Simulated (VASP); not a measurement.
# PbO: convergence, refit of a machine-learned force field

PbO, P4/nmm (no. 129), 72 atoms in the cell. PBE with D3(BJ), machine-learned force field (refit); PAW potentials Pb, O (PBE set). VASP 6.6.1.

Wanted: force error on test frames within 10 %.

Atoms in the training cell: 72; Target temperature (K): 300.

The series start from ML_W1: 0.1; ML_SIGW0: 1e-7; ML_RCUT2: 5; ML_LMAX2: 3; ML_MRB2: 8; scaling and noise: default. Each series keeps the choices made before it, and each single choice may use up half of a tolerance.

## ML_W1

| ML_W1 | Force error on test frames (meV/Å) | Time for an MD step (ms) |
|---|---|---|
| 0.1 | 19.61 | 8.1 |
| 0 | 36.2 | 5.7 |
| 0.3 | 19.12 | 7.9 |
| 0.6 | 19.36 | 7.7 |
| 1 | 84.65 | 1.9 |

Chosen: 0.3, the value with the lowest error.

## ML_SIGW0

| ML_SIGW0 | Force error on test frames (meV/Å) | Time for an MD step (ms) |
|---|---|---|
| 1e-7 | 19.12 | 7.9 |
| 0.1 | 36.12 | 7.7 |
| 0.001 | 25.89 | 7.6 |
| 1e-5 | 20.34 | 7.6 |
| 1e-9 | 19.2 | 7.5 |

Chosen: 1e-7.

## ML_RCUT2

| ML_RCUT2 | Force error on test frames (meV/Å) | Time for an MD step (ms) |
|---|---|---|
| 5 | 19.12 | 7.9 |
| 3.5 | 24.85 | 5.6 |
| 4 | 22.57 | 6.3 |
| 6 | 19.1 | 8.5 |
| 7 | 18.59 | 11 |

Chosen: 7.

## ML_LMAX2

| ML_LMAX2 | Force error on test frames (meV/Å) | Time for an MD step (ms) |
|---|---|---|
| 1 | 22.07 | 6.0 |
| 2 | 18.84 | 8.9 |
| 3 | 18.59 | 11 |
| 4 | 18.46 | 14 |
| 6 (reference) | 18.46 | 20 |

Chosen: 2, the loosest value from which every tighter one stays within half of the tolerance.

## ML_MRB2

| ML_MRB2 | Force error on test frames (meV/Å) | Time for an MD step (ms) |
|---|---|---|
| 3 | 39.04 | 4.4 |
| 4 | 23.45 | 4.9 |
| 6 | 19.38 | 7.1 |
| 8 | 18.84 | 8.9 |
| 12 (reference) | 18.63 | 12 |

Chosen: 6.

## Scaling and noise

| Scaling and noise | Force error on test frames (meV/Å) | Time for an MD step (ms) |
|---|---|---|
| default | 19.38 | 7.1 |
| ML_ISCALE_TOTEN=1 | 19.59 | 7.1 |
| ML_SIGV0=0.1 | 19.38 | 7.1 |
| ML_SIGV0=10.0 | 19.41 | 6.9 |
| ML_IREG=1 | 19.38 | 6.8 |
| ML_WTIFOR=10.0 | 19.46 | 7.1 |
| ML_WTSIF=10.0 | 21.99 | 6.8 |
| ML_SION2=0.3 | 20.78 | 7.0 |

Chosen: default; no other choice that stays within half of the tolerance saves 30 % of the time.

## All choices together

| Input | Force error on test frames (meV/Å) | Time for an MD step (ms) |
|---|---|---|
| Bayesian refit, no fast mode (naive) | 22.69 | 414 |
| chosen settings | 19.38 | 7.1 |
| reference settings throughout | 18.68 | 31 |

The tolerance is met.

## The input

INCAR.step1:
```
SYSTEM = PbO
ML_LMLFF = .TRUE.
ML_MODE = refit
LWAVE = .FALSE.
LCHARG = .FALSE.
ML_W1 = 0.3
ML_SIGW0 = 1E-7
ML_RCUT2 = 7.0
ML_LMAX2 = 2
ML_MRB2 = 6
```

INCAR.step2:
```
SYSTEM = PbO
ML_LMLFF = .TRUE.
ML_MODE = run
LWAVE = .FALSE.
LCHARG = .FALSE.
IBRION = 11
ISIF = 2
NSW = 14
ISYM = 0
ML_IERR = 1
ML_OUTPUT_MODE = 1
```

INCAR.step3:
```
SYSTEM = PbO
ML_LMLFF = .TRUE.
ML_MODE = run
LWAVE = .FALSE.
LCHARG = .FALSE.
IBRION = 0
NSW = 300
POTIM = 1.5
TEBEG = 300
TEEND = 300
ISYM = 0
MDALGO = 3
LANGEVIN_GAMMA = 10 10
ISIF = 2
RANDOM_SEED = 143378 0 0
ML_OUTBLOCK = 10
NBLOCK = 300
ML_IERR = 50
```

KPOINTS:
```
k-points
0
Gamma
  1 1 1
```

POSCAR.step1:
```
PbO
1.0
   11.9700000000      0.0000000000      0.0000000000
    0.0000000000     11.9700000000      0.0000000000
    0.0000000000      0.0000000000     10.0200000000
Pb O
36 36
Direct
    0.1666666667      0.0000000000      0.3800000000
    0.1666666667      0.0000000000      0.8800000000
    0.1666666667      0.3333333333      0.3800000000
    0.1666666667      0.3333333333      0.8800000000
    0.1666666667      0.6666666667      0.3800000000
    0.1666666667      0.6666666667      0.8800000000
    0.5000000000      0.0000000000      0.3800000000
    0.5000000000      0.0000000000      0.8800000000
    0.5000000000      0.3333333333      0.3800000000
    0.5000000000      0.3333333333      0.8800000000
    0.5000000000      0.6666666667      0.3800000000
    0.5000000000      0.6666666667      0.8800000000
    0.8333333333      0.0000000000      0.3800000000
    0.8333333333      0.0000000000      0.8800000000
    0.8333333333      0.3333333333      0.3800000000
    0.8333333333      0.3333333333      0.8800000000
    0.8333333333      0.6666666667      0.3800000000
    0.8333333333      0.6666666667      0.8800000000
    0.0000000000      0.1666666667      0.1200000000
    0.0000000000      0.1666666667      0.6200000000
    0.0000000000      0.5000000000      0.1200000000
    0.0000000000      0.5000000000      0.6200000000
    0.0000000000      0.8333333333      0.1200000000
    0.0000000000      0.8333333333      0.6200000000
    0.3333333333      0.1666666667      0.1200000000
    0.3333333333      0.1666666667      0.6200000000
    0.3333333333      0.5000000000      0.1200000000
    0.3333333333      0.5000000000      0.6200000000
    0.3333333333      0.8333333333      0.1200000000
    0.3333333333      0.8333333333      0.6200000000
    0.6666666667      0.1666666667      0.1200000000
    0.6666666667      0.1666666667      0.6200000000
    0.6666666667      0.5000000000      0.1200000000
    0.6666666667      0.5000000000      0.6200000000
    0.6666666667      0.8333333333      0.1200000000
    0.6666666667      0.8333333333      0.6200000000
    0.1666666667      0.1666666667      0.0000000000
    0.1666666667      0.1666666667      0.5000000000
    0.1666666667      0.5000000000      0.0000000000
    0.1666666667      0.5000000000      0.5000000000
    0.1666666667      0.8333333333      0.0000000000
    0.1666666667      0.8333333333      0.5000000000
    0.5000000000      0.1666666667      0.0000000000
    0.5000000000      0.1666666667      0.5000000000
    0.5000000000      0.5000000000      0.0000000000
    0.5000000000      0.5000000000      0.5000000000
    0.5000000000      0.8333333333      0.0000000000
    0.5000000000      0.8333333333      0.5000000000
    0.8333333333      0.1666666667      0.0000000000
    0.8333333333      0.1666666667      0.5000000000
    0.8333333333      0.5000000000      0.0000000000
    0.8333333333      0.5000000000      0.5000000000
    0.8333333333      0.8333333333      0.0000000000
    0.8333333333      0.8333333333      0.5000000000
    0.0000000000      0.0000000000      0.0000000000
    0.0000000000      0.0000000000      0.5000000000
    0.0000000000      0.3333333333      0.0000000000
    0.0000000000      0.3333333333      0.5000000000
    0.0000000000      0.6666666667      0.0000000000
    0.0000000000      0.6666666667      0.5000000000
    0.3333333333      0.0000000000      0.0000000000
    0.3333333333      0.0000000000      0.5000000000
    0.3333333333      0.3333333333      0.0000000000
    0.3333333333      0.3333333333      0.5000000000
    0.3333333333      0.6666666667      0.0000000000
    0.3333333333      0.6666666667      0.5000000000
    0.6666666667      0.0000000000      0.0000000000
    0.6666666667      0.0000000000      0.5000000000
    0.6666666667      0.3333333333      0.0000000000
    0.6666666667      0.3333333333      0.5000000000
    0.6666666667      0.6666666667      0.0000000000
    0.6666666667      0.6666666667      0.5000000000
```

POSCAR.step2:
```
PbO
1.0
   12.010539000000      0.000000000000      0.000000000000
    0.000000000000     12.010539000000      0.000000000000
    0.000000000000      0.000000000000     10.053935000000
Pb O
36 36
Direct
    0.163715680000     -0.005006850000      0.372992300000
    0.167918510000      0.009702120000      0.872486820000
    0.157605580000      0.323921880000      0.378709150000
    0.172623270000      0.341225590000      0.881099490000
    0.165243690000      0.666681210000      0.369313660000
    0.177502300000      0.664016920000      0.890699750000
    0.505328350000      0.001337460000      0.367994530000
    0.509339680000     -0.001186970000      0.881430010000
    0.516565770000      0.325852500000      0.387197530000
    0.509572590000      0.324892640000      0.869194900000
    0.496046510000      0.668988900000      0.365787520000
    0.504969390000      0.655437790000      0.882683020000
    0.835524060000     -0.003508830000      0.383686360000
    0.844948920000      0.010862760000      0.885861750000
    0.845376950000      0.323815360000      0.386532900000
    0.836479500000      0.335061090000      0.884439390000
    0.830644550000      0.669234030000      0.378706810000
    0.830478760000      0.660408490000      0.895945570000
    0.006289570000      0.173924410000      0.117396490000
    0.000829900000      0.151067480000      0.624819510000
   -0.008851530000      0.490181640000      0.129722370000
    0.015806030000      0.507831920000      0.615358760000
    0.006669180000      0.831994020000      0.106315180000
    0.001585770000      0.838730270000      0.622993120000
    0.342746610000      0.161694900000      0.118814730000
    0.332715800000      0.155523020000      0.617090270000
    0.333033820000      0.484490950000      0.128432280000
    0.345016480000      0.488131020000      0.601141180000
    0.339867380000      0.840349390000      0.108455660000
    0.340697930000      0.839947150000      0.597747090000
    0.673267450000      0.166882640000      0.117683170000
    0.659805890000      0.161142350000      0.626484560000
    0.664051070000      0.484104110000      0.130244690000
    0.669302220000      0.495111550000      0.613053720000
    0.673729730000      0.838169200000      0.124755240000
    0.664821410000      0.837238860000      0.610265150000
    0.165428020000      0.180634730000     -0.008377700000
    0.159084690000      0.151311190000      0.506702490000
    0.165829580000      0.502142390000      0.021121080000
    0.178486140000      0.498775610000      0.485635530000
    0.176224290000      0.831394480000     -0.027040360000
    0.165500030000      0.832699930000      0.487835570000
    0.505130690000      0.160701830000      0.009787540000
    0.502843810000      0.155838970000      0.499101520000
    0.509919090000      0.491359680000     -0.005336680000
    0.507441630000      0.494654920000      0.483048250000
    0.506296080000      0.838252210000      0.004297150000
    0.506873840000      0.835597080000      0.487707840000
    0.839801340000      0.174213760000      0.008748050000
    0.834546520000      0.156864420000      0.498360820000
    0.835305100000      0.494424010000      0.012683380000
    0.841733630000      0.494723040000      0.501445150000
    0.843953630000      0.846413840000     -0.003716670000
    0.836529820000      0.837073570000      0.504879080000
    0.020551030000      0.004352810000      0.008780300000
    0.003949510000     -0.006586980000      0.497187590000
    0.003557450000      0.337981390000     -0.003546650000
    0.004886840000      0.333621840000      0.510333850000
    0.002279070000      0.657067880000     -0.004948450000
    0.003342800000      0.663419730000      0.503250630000
    0.338176960000      0.009191520000     -0.007488540000
    0.337961830000      0.008594670000      0.467766970000
    0.344298330000      0.332521160000     -0.013520510000
    0.340548460000      0.308239380000      0.501482660000
    0.352624560000      0.656856870000      0.015546600000
    0.336632410000      0.675272820000      0.489186210000
    0.675993390000      0.005809590000      0.006418230000
    0.674593980000      0.004322930000      0.494344690000
    0.667084650000      0.327137510000     -0.017247450000
    0.682908330000      0.315150380000      0.504432340000
    0.661848520000      0.654488030000      0.015219050000
    0.657903360000      0.673440950000      0.494414070000
```

POSCAR.step3:
```
PbO
1.0
   24.021077413385      0.000000000000      0.000000000000
    0.000000000000     24.021077413385      0.000000000000
    0.000000000000      0.000000000000     20.107869313460
Pb O
288 288
Direct
    0.083330000000      0.000000000000      0.190000000000
    0.083330000000      0.000000000000      0.690000000000
    0.083330000000      0.500000000000      0.190000000000
    0.083330000000      0.500000000000      0.690000000000
    0.583330000000      0.000000000000      0.190000000000
    0.583330000000      0.000000000000      0.690000000000
    0.583330000000      0.500000000000      0.190000000000
    0.583330000000      0.500000000000      0.690000000000
    0.083330000000      0.000000000000      0.440000000000
    0.083330000000      0.000000000000      0.940000000000
    0.083330000000      0.500000000000      0.440000000000
    0.083330000000      0.500000000000      0.940000000000
    0.583330000000      0.000000000000      0.440000000000
    0.583330000000      0.000000000000      0.940000000000
    0.583330000000      0.500000000000      0.440000000000
    0.583330000000      0.500000000000      0.940000000000
    0.083330000000      0.166670000000      0.190000000000
    0.083330000000      0.166670000000      0.690000000000
    0.083330000000      0.666670000000      0.190000000000
    0.083330000000      0.666670000000      0.690000000000
    0.583330000000      0.166670000000      0.190000000000
    0.583330000000      0.166670000000      0.690000000000
    0.583330000000      0.666670000000      0.190000000000
    0.583330000000      0.666670000000      0.690000000000
    0.083330000000      0.166670000000      0.440000000000
    0.083330000000      0.166670000000      0.940000000000
    0.083330000000      0.666670000000      0.440000000000
    0.083330000000      0.666670000000      0.940000000000
    0.583330000000      0.166670000000      0.440000000000
    0.583330000000      0.166670000000      0.940000000000
    0.583330000000      0.666670000000      0.440000000000
    0.583330000000      0.666670000000      0.940000000000
    0.083330000000      0.333330000000      0.190000000000
    0.083330000000      0.333330000000      0.690000000000
    0.083330000000      0.833330000000      0.190000000000
    0.083330000000      0.833330000000      0.690000000000
    0.583330000000      0.333330000000      0.190000000000
    0.583330000000      0.333330000000      0.690000000000
    0.583330000000      0.833330000000      0.190000000000
    0.583330000000      0.833330000000      0.690000000000
    0.083330000000      0.333330000000      0.440000000000
    0.083330000000      0.333330000000      0.940000000000
    0.083330000000      0.833330000000      0.440000000000
    0.083330000000      0.833330000000      0.940000000000
    0.583330000000      0.333330000000      0.440000000000
    0.583330000000      0.333330000000      0.940000000000
    0.583330000000      0.833330000000      0.440000000000
    0.583330000000      0.833330000000      0.940000000000
    0.250000000000      0.000000000000      0.190000000000
    0.250000000000      0.000000000000      0.690000000000
    0.250000000000      0.500000000000      0.190000000000
    0.250000000000      0.500000000000      0.690000000000
    0.750000000000      0.000000000000      0.190000000000
    0.750000000000      0.000000000000      0.690000000000
    0.750000000000      0.500000000000      0.190000000000
    0.750000000000      0.500000000000      0.690000000000
    0.250000000000      0.000000000000      0.440000000000
    0.250000000000      0.000000000000      0.940000000000
    0.250000000000      0.500000000000      0.440000000000
    0.250000000000      0.500000000000      0.940000000000
    0.750000000000      0.000000000000      0.440000000000
[... 468 lines left out ...]
    0.333330000000      0.000000000000      0.500000000000
    0.333330000000      0.500000000000      0.000000000000
    0.333330000000      0.500000000000      0.500000000000
    0.833330000000      0.000000000000      0.000000000000
    0.833330000000      0.000000000000      0.500000000000
    0.833330000000      0.500000000000      0.000000000000
    0.833330000000      0.500000000000      0.500000000000
    0.333330000000      0.000000000000      0.250000000000
    0.333330000000      0.000000000000      0.750000000000
    0.333330000000      0.500000000000      0.250000000000
    0.333330000000      0.500000000000      0.750000000000
    0.833330000000      0.000000000000      0.250000000000
    0.833330000000      0.000000000000      0.750000000000
    0.833330000000      0.500000000000      0.250000000000
    0.833330000000      0.500000000000      0.750000000000
    0.333330000000      0.166670000000      0.000000000000
    0.333330000000      0.166670000000      0.500000000000
    0.333330000000      0.666670000000      0.000000000000
    0.333330000000      0.666670000000      0.500000000000
    0.833330000000      0.166670000000      0.000000000000
    0.833330000000      0.166670000000      0.500000000000
    0.833330000000      0.666670000000      0.000000000000
    0.833330000000      0.666670000000      0.500000000000
    0.333330000000      0.166670000000      0.250000000000
    0.333330000000      0.166670000000      0.750000000000
    0.333330000000      0.666670000000      0.250000000000
    0.333330000000      0.666670000000      0.750000000000
    0.833330000000      0.166670000000      0.250000000000
    0.833330000000      0.166670000000      0.750000000000
    0.833330000000      0.666670000000      0.250000000000
    0.833330000000      0.666670000000      0.750000000000
    0.333330000000      0.333330000000      0.000000000000
    0.333330000000      0.333330000000      0.500000000000
    0.333330000000      0.833330000000      0.000000000000
    0.333330000000      0.833330000000      0.500000000000
    0.833330000000      0.333330000000      0.000000000000
    0.833330000000      0.333330000000      0.500000000000
    0.833330000000      0.833330000000      0.000000000000
    0.833330000000      0.833330000000      0.500000000000
    0.333330000000      0.333330000000      0.250000000000
    0.333330000000      0.333330000000      0.750000000000
    0.333330000000      0.833330000000      0.250000000000
    0.333330000000      0.833330000000      0.750000000000
    0.833330000000      0.333330000000      0.250000000000
    0.833330000000      0.333330000000      0.750000000000
    0.833330000000      0.833330000000      0.250000000000
    0.833330000000      0.833330000000      0.750000000000
```

1 further input file isn't shown.

Commands (each step's output is kept before the next begins):
```
cat potpaw_PBE.64/Pb/POTCAR potpaw_PBE.64/O/POTCAR > POTCAR
cp ../ML_AB.train ML_AB
cp INCAR.step1 INCAR
cp POSCAR.step1 POSCAR
mpirun -np 8 vasp_gam > vasp.out
cp ML_FFN ML_FF
# POSCAR.test: 13 further structures after the one in POSCAR, taken evenly from XDATCAR of a force-field run
cp INCAR.step2 INCAR
cp POSCAR.step2 POSCAR
mpirun -np 8 vasp_gam < POSCAR.test > vasp.out
cp INCAR.step3 INCAR
cp POSCAR.step3 POSCAR
mpirun -np 8 vasp_gam > vasp.out
```

Limits: The settings are judged on half of the 14 test frames, all at one temperature; the other half is kept to check the outcome.

The chosen input took VASP 6.6.1 14 s on 8 cores (AMD EPYC 9R45 (Zen 5)), a shared host.

## An input that fails: unknown word for ML_MODE

VASP's message: ERROR: Option for ML_MODE not recognized. Please specify a valid option.

Changes against the starting input:
```
- ML_MODE = refit
+ ML_MODE = fit
```
